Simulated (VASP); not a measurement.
A run of VASP 6.6.1 is set up as follows.

The input INCAR:

```
ALGO     = Normal         # electronic algorithm
EDIFF    = 1E-6           # SCF threshold, eV
ENCUT    = 520            # plane-wave cutoff, eV
GGA      = PE             # functional
GGA_COMPAT= F            
ISIF     = 2              # what is computed and relaxed
ISMEAR   = 0              # smearing method
ISPIN    = 2              # spin polarisation
LASPH    = T              # aspherical terms in the spheres
LCHARG   = F              # write CHGCAR
LORBIT   = 11             # projections on sites
LREAL    = F              # projectors in reciprocal space
LWAVE    = F              # write WAVECAR
MAGMOM   = 0.03 0.02 0.02 0.02 0.03 0.02 0.02 0.03 0.03 0.04 0.03 0.03 0.03 0.03 0.03 0.03 0.03 0.03 0.03 0.03 0.03 0.04 0.03 0.03 # initial moments
NBANDS   = 126            # bands
NELM     = 200            # most SCF steps
NUPDOWN  = 1.0            # fixed moment
PREC     = Accurate       # precision mode
SIGMA    = 0.01           # smearing width, eV
```

KPOINTS

```
Automatic mesh
0
Gamma
  1 1 1
  0.25 0.25 0.25
```

The input POSCAR:

```
Sn8ClO15
1.0
    4.8274600300      4.8274600300      0.0000000000
   -4.8274600300      4.8274600300      0.0000000000
    0.0000000000      0.0000000000      6.4759066800
Sn O Cl
8 15 1
Direct
    0.0000000000      0.5000000000      0.2500000000
    0.5000000000      0.0000000000      0.2500000000
    0.0000000000      0.0000000000      0.0000000000
    0.5000000000      0.5000000000      0.0000000000
    0.0000000000      0.5000000000      0.7500000000
    0.5000000000      0.0000000000      0.7500000000
    0.0000000000      0.0000000000      0.5000000000
    0.5000000000      0.5000000000      0.5000000000
    0.0000000000      0.8065971000      0.2500000000
    0.5000000000      0.3065971000      0.2500000000
    0.0000000000      0.1934029000      0.2500000000
    0.5000000000      0.6934029000      0.2500000000
    0.3065971000      0.0000000000      0.0000000000
    0.8065971000      0.5000000000      0.0000000000
    0.1934029000      0.5000000000      0.0000000000
    0.6934029000      0.0000000000      0.0000000000
    0.0000000000      0.8065971000      0.7500000000
    0.5000000000      0.3065971000      0.7500000000
    0.0000000000      0.1934029000      0.7500000000
    0.5000000000      0.6934029000      0.7500000000
    0.3065971000      0.0000000000      0.5000000000
    0.8065971000      0.5000000000      0.5000000000
    0.6934029000      0.0000000000      0.5000000000
    0.1934029000      0.5000000000      0.5000000000
```

Potentials or basis: VASP PAW PBE potentials, release 64 (Sn_d, O, Cl).

The run is started by

```console
$ cat potpaw_PBE.64/Sn_d/POTCAR potpaw_PBE.64/O/POTCAR potpaw_PBE.64/Cl/POTCAR > POTCAR
$ mpirun -np 1 vasp_std > vasp.out
```

Task: What does it give for the pressure?

Result: 15.5 GPa.

Task: Predict the largest force.

Result: 10.035 eV/Å.

Stress tensor (GPa, compression positive):
```
14.17  8.98  0.00
 8.98 14.17  0.00
 0.00  0.00 18.29
```

Caveat: the k points lie up to 0.97 Å⁻¹ apart; the total moment is fixed, so each spin has its own Fermi level.

Time and hardware: the PBE single point behind this (24 atoms in its input) needed 8.6 min of wall time on one MPI rank of Intel Xeon 6975P-C (Granite Rapids). The host was shared with other jobs, which can slow a run.
